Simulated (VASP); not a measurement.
# AsRu under strain, part 2 of 4

How does the pressure of AsRu answer to a change of volume? The bands are shown for each cell. All runs use PBEsol. Left out of this account: at least 1 further run (fields: a reference on another mesh). The start is a computed cell from the Materials Project.

VASP 6.6.1; PBEsol; plane waves and PAW (As, Ru_pv).

Still holding for the runs below: Spin-orbit coupling is off here; it would split degenerate levels.

So far, pressure (GPa): step 2 (bands, cell as listed) -4.13.

## 3. Bands, volume times 1.04

The cell is expanded evenly, with fractional positions held.

Contents of INCAR:

```
SYSTEM = AsRu
PREC = Accurate
ENCUT = 400
EDIFF = 1E-06
NELM = 100
ISMEAR = -1
SIGMA = 0.05
LREAL = .FALSE.
ALGO = Normal
GGA = PS
NBANDS = 59
LASPH = .TRUE.
LORBIT = 11
LWAVE = .FALSE.
LCHARG = .FALSE.
KPAR = 8
```

Contents of POSCAR:

```
AsRu
1.0
    5.8069265677      0.0000000000      0.0000000000
    0.0000000000      3.3867671480      0.0000000000
    0.0000000000      0.0000000000      6.4524990956
As Ru
4 4
Direct
    0.6962201500      0.2500000000      0.0699048100
    0.3037798500      0.7500000000      0.9300951900
    0.1962201500      0.2500000000      0.4300951900
    0.8037798500      0.7500000000      0.5699048100
    0.4945708900      0.2500000000      0.7044635600
    0.5054291100      0.7500000000      0.2955364400
    0.9945708900      0.2500000000      0.7955364400
    0.0054291100      0.7500000000      0.2044635600
```

Contents of KPOINTS:

```
Automatic mesh
0
Gamma
5 9 5
0 0 0
```

Contents of KPOINTS_OPT:

```
Line mode
12
Line-mode
Reciprocal
  0.00000000   0.00000000   0.00000000 GAMMA
  0.00000000  -0.50000000   0.00000000 X

  0.00000000  -0.50000000   0.00000000 X
 -0.50000000  -0.50000000   0.00000000 S

 -0.50000000  -0.50000000   0.00000000 S
 -0.50000000   0.00000000   0.00000000 Y

 -0.50000000   0.00000000   0.00000000 Y
  0.00000000   0.00000000   0.00000000 GAMMA

  0.00000000   0.00000000   0.00000000 GAMMA
  0.00000000   0.00000000  -0.50000000 Z

  0.00000000   0.00000000  -0.50000000 Z
  0.00000000  -0.50000000  -0.50000000 U

  0.00000000  -0.50000000  -0.50000000 U
 -0.50000000  -0.50000000  -0.50000000 R

 -0.50000000  -0.50000000  -0.50000000 R
 -0.50000000   0.00000000  -0.50000000 T

 -0.50000000   0.00000000  -0.50000000 T
  0.00000000   0.00000000  -0.50000000 Z

 -0.50000000   0.00000000   0.00000000 Y
 -0.50000000   0.00000000  -0.50000000 T

  0.00000000  -0.50000000  -0.50000000 U
  0.00000000  -0.50000000   0.00000000 X

 -0.50000000  -0.50000000   0.00000000 S
 -0.50000000  -0.50000000  -0.50000000 R
```

PAW data sets: As and Ru_pv (PBE family, release 64).

Run with:

```sh
> mpirun -np 8 vasp_std
```

What it wrote:

```text
[banner, memory and clock lines left out]
running    8 mpi-ranks, on    1 nodes
 distrk:  each k-point on    1 cores,    8 groups
 distr:  one band on    1 cores,    1 groups

 POSCAR found type information on POSCAR AsRu
 POSCAR found :  2 types and       8 ions
 [... a notice as in an earlier step ...]

 [... a notice as in an earlier step ...]

 LDA part: xc-table for (Slater+PW92), standard interpolation
 POSCAR, INCAR and KPOINTS ok, starting setup
 FFT: planning ... GRIDC
 FFT: planning ... GRID_SOFT
 FFT: planning ... GRID
 WAVECAR not read
 entering main loop
       N       E                     dE             d eps       ncg     rms          rms(c)
DAV:   1     0.654688235933E+03    0.65469E+03   -0.35992E+04  5798   0.105E+03
DAV:   2    -0.352436821402E+02   -0.68993E+03   -0.65632E+03  5808   0.345E+02
DAV:   3    -0.645116768388E+02   -0.29268E+02   -0.28608E+02  6086   0.707E+01
DAV:   4    -0.648959398938E+02   -0.38426E+00   -0.38359E+00  6025   0.738E+00
DAV:   5    -0.649060390966E+02   -0.10099E-01   -0.10098E-01  7345   0.111E+00    0.244E+01
DAV:   6    -0.635453740942E+02    0.13607E+01   -0.66405E+00  5795   0.153E+01    0.763E+00
DAV:   7    -0.631870045038E+02    0.35837E+00   -0.12530E+00  5637   0.709E+00    0.671E+00
DAV:   8    -0.630668738774E+02    0.12013E+00   -0.33759E-01  5860   0.308E+00    0.719E-01
DAV:   9    -0.630660016538E+02    0.87222E-03   -0.71580E-03  6473   0.343E-01    0.436E-01
DAV:  10    -0.630655784076E+02    0.42325E-03   -0.21472E-03  5793   0.248E-01    0.976E-02
DAV:  11    -0.630655092795E+02    0.69128E-04   -0.23398E-04  6103   0.775E-02    0.297E-02
DAV:  12    -0.630655105598E+02   -0.12803E-05   -0.25083E-05  6393   0.197E-02    0.694E-03
DAV:  13    -0.630655093542E+02    0.12056E-05   -0.36463E-06  5690   0.922E-03    0.350E-03
DAV:  14    -0.630655091242E+02    0.23000E-06   -0.15504E-07  3116   0.192E-03
   1 F= -.63065509E+02 E0= -.63039732E+02  d E =-.515545E-01
 Start KPOINTS_OPT (optional k-point list driver)
k-point batch [1-45\144]
       N       E                     dE             ncg
DAV:   1     0.739203329187E+04   -0.57986E+05     5838
DAV:   2    -0.234215893540E+05   -0.30814E+05     5801
DAV:   3    -0.246773588517E+05   -0.12558E+04     6179
DAV:   4    -0.246945390299E+05   -0.17180E+02     6072
DAV:   5    -0.246950631236E+05   -0.52409E+00     7584
DAV:   6    -0.246950813395E+05   -0.18216E-01     6579
DAV:   7    -0.246950814696E+05   -0.13004E-03     7048
DAV:   8    -0.246950814707E+05   -0.11701E-05     4107
DAV:   9    -0.246950814710E+05   -0.28155E-06     3750
[...]
k-point batch [136-144\144]
       N       E                     dE             ncg
DAV:   1     0.562645946282E+05   -0.20124E+05     1198
DAV:   2     0.502381094027E+05   -0.60265E+04     1170
DAV:   3     0.499930072065E+05   -0.24510E+03     1222
DAV:   4     0.499898821099E+05   -0.31251E+01     1248
DAV:   5     0.499898071583E+05   -0.74952E-01     1453
DAV:   6     0.499898056472E+05   -0.15111E-02     1332
DAV:   7     0.499898056357E+05   -0.11504E-04     1356
DAV:   8     0.499898056356E+05   -0.10042E-06      804
```

The job ended after 2.3 min (8 MPI ranks of AMD EPYC 7R13 (Zen 3), shared host; peak memory 3.3 GiB; 18 min of CPU time).

Parts of OUTCAR (step 3):

```text
  LATTYP: Found a simple orthorhombic cell.
 ALAT       =     3.3867671480
 B/A-ratio  =     1.7145928001
 C/A-ratio  =     1.9052089540

 Found     45 irreducible k-points:

   ENCUT  =  400.0 eV  29.40 Ry    5.42 a.u.   9.47  5.52 10.52*2*pi/ulx,y,z

   NELECT =      76.0000    total number of electrons

 E-fermi :   9.1425

 k-point     1 :       0.0000    0.0000    0.0000
  band No.  band energies     occupation
    ...
     35       8.3154      2.00000
     36       8.3692      2.00000
     37       8.5090      1.99999
     38       8.7761      1.99869
     39       8.8627      1.99259
     40       9.8793      0.00000
     41      10.2307      0.00000
     42      11.2469      0.00000
     43      11.4809      0.00000
     44      11.6304      0.00000
    ...

 k-point     2 :       0.2000    0.0000    0.0000
  band No.  band energies     occupation
    ...
     34       7.8791      2.00000
     35       8.2044      2.00000
     36       8.4047      2.00000
     37       8.6858      1.99978
     38       8.8964      1.98552
     39       9.4653      0.00314
     40       9.7684      0.00001
     41      10.0391      0.00000
     42      11.3735      0.00000
     43      11.5009      0.00000
    ...

  Total       -9.7187587     -8.2599804     -8.7214339      0.0000000      0.0000000      0.0000000
  in kB     -122.7048581   -104.2869523   -110.1130643      0.0000000      0.0000000      0.0000000
  external PRESSURE =    -112.3682916 kB  Pullay stress =       0.0000000 kB

  energy-cutoff  :      400.00
  volume of cell :      126.90
      direct lattice vectors                 reciprocal lattice vectors
     5.806926568  0.000000000  0.000000000     0.172208136  0.000000000  0.000000000
     0.000000000  3.386767148  0.000000000     0.000000000  0.295266830  0.000000000
     0.000000000  0.000000000  6.452499096     0.000000000  0.000000000  0.154978712

 POSITION                                       TOTAL-FORCE (eV/Angst)
 -----------------------------------------------------------------------------------
      4.04290      0.84669      0.45106         0.125355     -0.000000      0.033407
      1.76403      2.54008      6.00144        -0.125355     -0.000000     -0.033407
      1.13944      0.84669      2.77519         0.125355     -0.000000     -0.033407
      4.66749      2.54008      3.67731        -0.125355     -0.000000      0.033407
      2.87194      0.84669      4.54555        -0.001409      0.000000     -0.015056
      2.93499      2.54008      1.90695         0.001409      0.000000      0.015056
      5.77540      0.84669      5.13320        -0.001409      0.000000      0.015056
      0.03153      2.54008      1.31930         0.001409      0.000000     -0.015056
 -----------------------------------------------------------------------------------
    total drift:                               -0.000000     -0.000000     -0.000000

  FREE ENERGIE OF THE ION-ELECTRON SYSTEM (eV)
  ---------------------------------------------------
  free  energy   TOTEN  =       -63.0655091242 eV

  energy  without entropy=      -63.0139546663  energy(sigma->0) =      -63.03973190

 total charge
# of ion       s       p       d       tot
------------------------------------------
    1        1.201   1.450   0.109   2.760
    2        1.201   1.450   0.109   2.760
    3        1.201   1.450   0.109   2.760
    4        1.201   1.450   0.109   2.760
    5        0.282   6.229   6.154  12.666
    6        0.282   6.229   6.154  12.666
    7        0.282   6.229   6.154  12.666
    8        0.282   6.229   6.154  12.666
--------------------------------------------------
tot          5.935  30.718  25.051  61.704

[... 5 parts as in an earlier step ...]

[... 6 further parts left out ...]
```

Numbers from this step:

- free energy (TOTEN): -63.0655 eV
- energy at zero smearing: -63.0397 eV
- Fermi energy: 9.143 eV
- pressure: -11.24 GPa

The electronic bands at the labelled points (eV, zero at the Fermi level; # counts the bands kept in this run):

```tsv
point	#19	#20	#21	#22	#23	#24	#25	#26
Γ	-0.83	-0.77	-0.63	-0.37	-0.28	0.74	1.09	2.10
0.45 of the way	-0.86	-0.85	-0.42	-0.24	-0.11	0.99	1.52	1.78
X	-0.75	-0.75	-0.10	-0.10	0.17	0.17	1.32	1.32
0.55 of the way	-0.41	-0.41	-0.07	-0.07	0.06	0.06	1.28	1.28
S	-0.40	-0.40	0.01	0.01	0.01	0.01	1.39	1.39
0.45 of the way	-0.77	-0.77	-0.09	-0.09	0.48	0.48	1.26	1.26
Y	-0.72	-0.72	-0.59	-0.59	0.36	0.36	2.24	2.24
0.45 of the way	-1.01	-0.71	-0.49	-0.29	0.55	0.72	0.77	2.20
Γ	-0.83	-0.77	-0.63	-0.37	-0.28	0.74	1.09	2.10
0.55 of the way	-1.30	-0.71	-0.67	-0.45	0.69	0.76	1.39	1.81
Z	-1.08	-1.08	-0.56	-0.56	1.31	1.31	1.67	1.67
0.55 of the way	-0.87	-0.87	-0.45	-0.45	0.70	0.70	1.42	1.42
U	-0.83	-0.83	-0.03	-0.03	0.01	0.01	1.22	1.22
0.55 of the way	-0.72	-0.72	-0.02	-0.02	0.02	0.02	1.52	1.52
R	-0.79	-0.79	-0.01	-0.01	-0.01	-0.01	2.34	2.34
0.45 of the way	-0.82	-0.82	-0.17	-0.17	0.58	0.58	1.13	1.13
T	-0.99	-0.99	-0.38	-0.38	1.25	1.25	1.26	1.26
0.45 of the way	-0.75	-0.75	-0.56	-0.56	1.00	1.00	1.75	1.75
Z	-1.08	-1.08	-0.56	-0.56	1.31	1.31	1.67	1.67
jump to Y	-0.72	-0.72	-0.59	-0.59	0.36	0.36	2.24	2.24
0.45 of the way	-0.77	-0.77	-0.59	-0.59	0.60	0.60	1.96	1.96
T	-0.99	-0.99	-0.38	-0.38	1.25	1.25	1.26	1.26
jump to U	-0.83	-0.83	-0.03	-0.03	0.01	0.01	1.22	1.22
0.45 of the way	-0.85	-0.85	-0.07	-0.07	0.08	0.08	1.11	1.11
X	-0.75	-0.75	-0.10	-0.10	0.17	0.17	1.32	1.32
jump to S	-0.40	-0.40	0.01	0.01	0.01	0.01	1.39	1.39
```

Of the projections kept (As, Ru), the largest for each band there, as a share of the weight inside these atoms' spheres; weight between the spheres isn't counted:

```tsv
point	#19	#20	#21	#22	#23	#24	#25	#26
Γ	Ru 0.91	Ru 0.98	As 0.53	Ru 0.96	Ru 0.93	Ru 0.91	Ru 0.60	Ru 0.79
X	Ru 0.89	Ru 0.89	Ru 0.97	Ru 0.97	Ru 0.98	Ru 0.98	Ru 0.92	Ru 0.92
S	Ru 0.92	Ru 0.92	Ru 0.96	Ru 0.96	Ru 0.96	Ru 0.96	Ru 0.79	Ru 0.79
Y	Ru 0.93	Ru 0.93	Ru 0.99	Ru 0.99	Ru 0.68	Ru 0.68	Ru 0.55	Ru 0.55
Γ	Ru 0.91	Ru 0.98	As 0.53	Ru 0.96	Ru 0.93	Ru 0.91	Ru 0.60	Ru 0.79
Z	Ru 0.90	Ru 0.90	Ru 0.99	Ru 0.99	Ru 0.84	Ru 0.84	Ru 0.63	Ru 0.63
```

Force by atom:

```tsv
atom	x (eV/Å)	y (eV/Å)	z (eV/Å)	size
As1	0.125	0.000	0.033	0.130
As2	-0.125	0.000	-0.033	0.130
As3	0.125	0.000	-0.033	0.130
As4	-0.125	0.000	0.033	0.130
Ru5	-0.001	0.000	-0.015	0.015
Ru6	0.001	0.000	0.015	0.015
Ru7	-0.001	0.000	0.015	0.015
Ru8	0.001	0.000	-0.015	0.015
```

 The pressure is -11.24 GPa.

Between step 2 and this run (cell volume +4.0 %) the value for the pressure moves from -4.13 GPa to -11.2 GPa.

## 4. Bands, volume times 1.08

The cell is expanded evenly, with fractional positions held.

INCAR is that of step 3.

POSCAR, as its differences from that of step 3:

```diff
@@ -2,5 +2,5 @@
 1.0
-    5.8069265677      0.0000000000      0.0000000000
-    0.0000000000      3.3867671480      0.0000000000
-    0.0000000000      0.0000000000      6.4524990956
+    5.8804397714      0.0000000000      0.0000000000
+    0.0000000000      3.4296421697      0.0000000000
+    0.0000000000      0.0000000000      6.5341849710
 As Ru
```

KPOINTS is that of step 3.

KPOINTS_OPT is that of step 3.

Run with:

```sh
> mpirun -np 8 vasp_std
```

What it wrote:

```text
[... set-up lines as in an earlier step ...]
 entering main loop
       N       E                     dE             d eps       ncg     rms          rms(c)
DAV:   1     0.647574252579E+03    0.64757E+03   -0.36054E+04  5838   0.104E+03
DAV:   2    -0.346662877303E+02   -0.68224E+03   -0.64912E+03  5797   0.341E+02
DAV:   3    -0.641005610808E+02   -0.29434E+02   -0.28726E+02  6114   0.697E+01
DAV:   4    -0.645069778426E+02   -0.40642E+00   -0.40563E+00  6009   0.740E+00
DAV:   5    -0.645175966254E+02   -0.10619E-01   -0.10617E-01  7421   0.111E+00    0.223E+01
DAV:   6    -0.631891869149E+02    0.13284E+01   -0.71263E+00  5771   0.156E+01    0.702E+00
DAV:   7    -0.627680945235E+02    0.42109E+00   -0.13895E+00  5625   0.738E+00    0.615E+00
DAV:   8    -0.626495647301E+02    0.11853E+00   -0.35129E-01  5846   0.302E+00    0.742E-01
DAV:   9    -0.626485888839E+02    0.97585E-03   -0.70872E-03  6370   0.339E-01    0.438E-01
DAV:  10    -0.626481283103E+02    0.46057E-03   -0.23484E-03  5766   0.253E-01    0.942E-02
DAV:  11    -0.626480660361E+02    0.62274E-04   -0.22729E-04  6094   0.764E-02    0.282E-02
DAV:  12    -0.626480669674E+02   -0.93126E-06   -0.24325E-05  6582   0.194E-02    0.690E-03
DAV:  13    -0.626480658211E+02    0.11463E-05   -0.37131E-06  5587   0.897E-03    0.350E-03
DAV:  14    -0.626480656255E+02    0.19559E-06   -0.15571E-07  3078   0.189E-03
   1 F= -.62648066E+02 E0= -.62620731E+02  d E =-.546701E-01
 Start KPOINTS_OPT (optional k-point list driver)
k-point batch [1-45\144]
       N       E                     dE             ncg
DAV:   1     0.569489347478E+04   -0.58770E+05     5934
DAV:   2    -0.248255637008E+05   -0.30520E+05     5854
DAV:   3    -0.261023691249E+05   -0.12768E+04     6156
DAV:   4    -0.261206152153E+05   -0.18246E+02     6126
DAV:   5    -0.261211380695E+05   -0.52285E+00     7542
DAV:   6    -0.261211520294E+05   -0.13960E-01     6547
DAV:   7    -0.261211521678E+05   -0.13833E-03     7228
DAV:   8    -0.261211521695E+05   -0.16828E-05     4139
DAV:   9    -0.261211521697E+05   -0.22824E-06     3756
[...]
k-point batch [136-144\144]
       N       E                     dE             ncg
DAV:   1     0.548506752514E+05   -0.20292E+05     1214
DAV:   2     0.489654287599E+05   -0.58852E+04     1173
DAV:   3     0.487255305920E+05   -0.23990E+03     1211
DAV:   4     0.487224373521E+05   -0.30932E+01     1224
DAV:   5     0.487223481333E+05   -0.89219E-01     1465
DAV:   6     0.487223461364E+05   -0.19969E-02     1332
DAV:   7     0.487223461199E+05   -0.16421E-04     1396
DAV:   8     0.487223461198E+05   -0.12897E-06      804
```

Wall time 2.6 min (8 MPI ranks); peak memory 3.4 GiB.

From OUTCAR (step 4):

```text
  LATTYP: Found a simple orthorhombic cell.
 ALAT       =     3.4296421697
 B/A-ratio  =     1.7145928002
 C/A-ratio  =     1.9052089541

 Found     45 irreducible k-points:

   dimension x,y,z NGX =    40 NGY =   24 NGZ =   48
   dimension x,y,z NGXF=    80 NGYF=   48 NGZF=   96

   ENCUT  =  400.0 eV  29.40 Ry    5.42 a.u.   9.59  5.59 10.66*2*pi/ulx,y,z

   NELECT =      76.0000    total number of electrons

 E-fermi :   8.6032

 k-point     1 :       0.0000    0.0000    0.0000
  band No.  band energies     occupation
    ...
     35       7.8311      2.00000
     36       7.8877      2.00000
     37       8.0119      1.99999
     38       8.2663      1.99763
     39       8.3431      1.98904
     40       9.3083      0.00000
     41       9.5552      0.00000
     42      10.6210      0.00000
     43      10.8524      0.00000
     44      10.9835      0.00000
    ...

 k-point     2 :       0.2000    0.0000    0.0000
  band No.  band energies     occupation
    ...
     34       7.4095      2.00000
     35       7.7289      2.00000
     36       7.9209      2.00000
     37       8.1815      1.99957
     38       8.3772      1.97843
     39       8.9275      0.00305
     40       9.1906      0.00002
     41       9.3871      0.00000
     42      10.6989      0.00000
     43      10.8628      0.00000
    ...

  Total      -14.9448198    -12.6128728    -13.9005747      0.0000000      0.0000000      0.0000000
  in kB     -181.6984510   -153.3467434   -169.0025659      0.0000000      0.0000000      0.0000000
  external PRESSURE =    -168.0159201 kB  Pullay stress =       0.0000000 kB

  energy-cutoff  :      400.00
  volume of cell :      131.78
      direct lattice vectors                 reciprocal lattice vectors
     5.880439771  0.000000000  0.000000000     0.170055309  0.000000000  0.000000000
     0.000000000  3.429642170  0.000000000     0.000000000  0.291575608  0.000000000
     0.000000000  0.000000000  6.534184971     0.000000000  0.000000000  0.153041275

 POSITION                                       TOTAL-FORCE (eV/Angst)
 -----------------------------------------------------------------------------------
      4.09408      0.85741      0.45677         0.194260      0.000000      0.081503
      1.78636      2.57223      6.07741        -0.194260      0.000000     -0.081503
      1.15386      0.85741      2.81032         0.194260      0.000000     -0.081503
      4.72658      2.57223      3.72386        -0.194260      0.000000      0.081503
      2.90829      0.85741      4.60310        -0.089125      0.000000      0.060542
      2.97215      2.57223      1.93109         0.089125      0.000000     -0.060542
      5.84851      0.85741      5.19818        -0.089125     -0.000000     -0.060542
      0.03193      2.57223      1.33600         0.089125     -0.000000      0.060542
 -----------------------------------------------------------------------------------
    total drift:                               -0.000000     -0.000000     -0.000000

  FREE ENERGIE OF THE ION-ELECTRON SYSTEM (eV)
  ---------------------------------------------------
  free  energy   TOTEN  =       -62.6480656255 eV

  energy  without entropy=      -62.5933954995  energy(sigma->0) =      -62.62073056

 total charge
# of ion       s       p       d       tot
------------------------------------------
    1        1.204   1.424   0.099   2.726
    2        1.204   1.424   0.099   2.726
    3        1.204   1.424   0.099   2.726
    4        1.204   1.424   0.099   2.726
    5        0.272   6.210   6.118  12.601
    6        0.272   6.210   6.118  12.601
    7        0.272   6.210   6.118  12.601
    8        0.272   6.210   6.118  12.601
--------------------------------------------------
tot          5.903  30.536  24.869  61.308

[... 4 parts as in an earlier step ...]

[... 6 further parts left out ...]
```

This step gave:

```
free energy (TOTEN)     : -62.6481 eV
energy at zero smearing : -62.6207 eV
Fermi energy            : 8.603 eV
pressure                : -16.80 GPa
```

Electronic bands along the path, in eV, zero at the Fermi level; # counts the bands kept in this run:

```tsv
point	#19	#20	#21	#22	#23	#24	#25	#26
Γ	-0.77	-0.72	-0.59	-0.34	-0.26	0.71	0.95	2.02
0.55 of the way	-0.90	-0.81	-0.38	-0.21	0.00	0.97	1.48	1.58
X	-0.69	-0.69	-0.10	-0.10	0.16	0.16	1.23	1.23
0.55 of the way	-0.38	-0.38	-0.06	-0.06	0.06	0.06	1.19	1.19
S	-0.38	-0.38	0.01	0.01	0.01	0.01	1.30	1.30
0.55 of the way	-0.68	-0.68	-0.21	-0.21	0.41	0.41	1.20	1.20
Y	-0.67	-0.67	-0.55	-0.55	0.30	0.30	2.17	2.17
0.55 of the way	-0.89	-0.67	-0.43	-0.24	0.48	0.56	0.73	2.07
Γ	-0.77	-0.72	-0.59	-0.34	-0.26	0.71	0.95	2.02
0.45 of the way	-1.20	-0.69	-0.54	-0.40	0.45	0.65	1.21	1.79
Z	-1.01	-1.01	-0.52	-0.52	1.23	1.23	1.55	1.55
0.55 of the way	-0.82	-0.82	-0.41	-0.41	0.66	0.66	1.33	1.33
U	-0.77	-0.77	-0.02	-0.02	0.01	0.01	1.17	1.17
0.45 of the way	-0.68	-0.68	-0.02	-0.02	0.02	0.02	1.37	1.37
R	-0.73	-0.73	-0.01	-0.01	-0.01	-0.01	2.25	2.25
0.45 of the way	-0.76	-0.76	-0.16	-0.16	0.53	0.53	1.04	1.04
T	-0.91	-0.91	-0.36	-0.36	1.14	1.14	1.19	1.19
0.45 of the way	-0.69	-0.69	-0.53	-0.53	0.91	0.91	1.64	1.64
Z	-1.01	-1.01	-0.52	-0.52	1.23	1.23	1.55	1.55
jump to Y	-0.67	-0.67	-0.55	-0.55	0.30	0.30	2.17	2.17
0.45 of the way	-0.71	-0.71	-0.56	-0.56	0.53	0.53	1.85	1.85
T	-0.91	-0.91	-0.36	-0.36	1.14	1.14	1.19	1.19
jump to U	-0.77	-0.77	-0.02	-0.02	0.01	0.01	1.17	1.17
0.55 of the way	-0.78	-0.78	-0.07	-0.07	0.10	0.10	1.04	1.04
X	-0.69	-0.69	-0.10	-0.10	0.16	0.16	1.23	1.23
jump to S	-0.38	-0.38	0.01	0.01	0.01	0.01	1.30	1.30
```

Of the projections kept (As, Ru), the largest for each band there, as a share of the weight inside these atoms' spheres; weight between the spheres isn't counted:

```tsv
point	#19	#20	#21	#22	#23	#24	#25	#26
Γ	Ru 0.91	Ru 0.98	As 0.52	Ru 0.96	Ru 0.94	Ru 0.92	Ru 0.63	Ru 0.80
X	Ru 0.90	Ru 0.90	Ru 0.97	Ru 0.97	Ru 0.98	Ru 0.98	Ru 0.93	Ru 0.93
S	Ru 0.92	Ru 0.92	Ru 0.96	Ru 0.96	Ru 0.96	Ru 0.96	Ru 0.80	Ru 0.80
Y	Ru 0.93	Ru 0.93	Ru 0.99	Ru 0.99	Ru 0.69	Ru 0.69	Ru 0.55	Ru 0.55
Γ	Ru 0.91	Ru 0.98	As 0.52	Ru 0.96	Ru 0.94	Ru 0.92	Ru 0.63	Ru 0.80
Z	Ru 0.91	Ru 0.91	Ru 0.99	Ru 0.99	Ru 0.84	Ru 0.84	Ru 0.66	Ru 0.66
```

Force by atom:

```tsv
atom	x (eV/Å)	y (eV/Å)	z (eV/Å)	size
As1	0.194	0.000	0.082	0.211
As2	-0.194	0.000	-0.082	0.211
As3	0.194	0.000	-0.082	0.211
As4	-0.194	0.000	0.082	0.211
Ru5	-0.089	0.000	0.061	0.108
Ru6	0.089	0.000	-0.061	0.108
Ru7	-0.089	0.000	-0.061	0.108
Ru8	0.089	0.000	0.061	0.108
```

 The pressure is -16.80 GPa.

Between step 2 and this run (cell volume +8.0 %) the value for the pressure moves from -4.13 GPa to -16.8 GPa.

(Part 2 of 4 ends here.)

[Lines on the potential files, build, host, timing and source positions are cut from VASP's logs without a mark.]

[Logs are printed without paths, hosts, clocks, repeated set-up lines and the standing remarks that a program may print on its own settings, such as how far it seeks lower states.]

[Hosts, paths, dates, database ids (printed as entryN), source tags and the programs' standing remarks are cut or masked in the printed files.]

[A measured line is paired with the nearest computed mode of its activity, which favours agreement.]

[In band tables of VASP the shares of atoms and orbitals are scaled to a sum of 1 inside the atoms' spheres.]
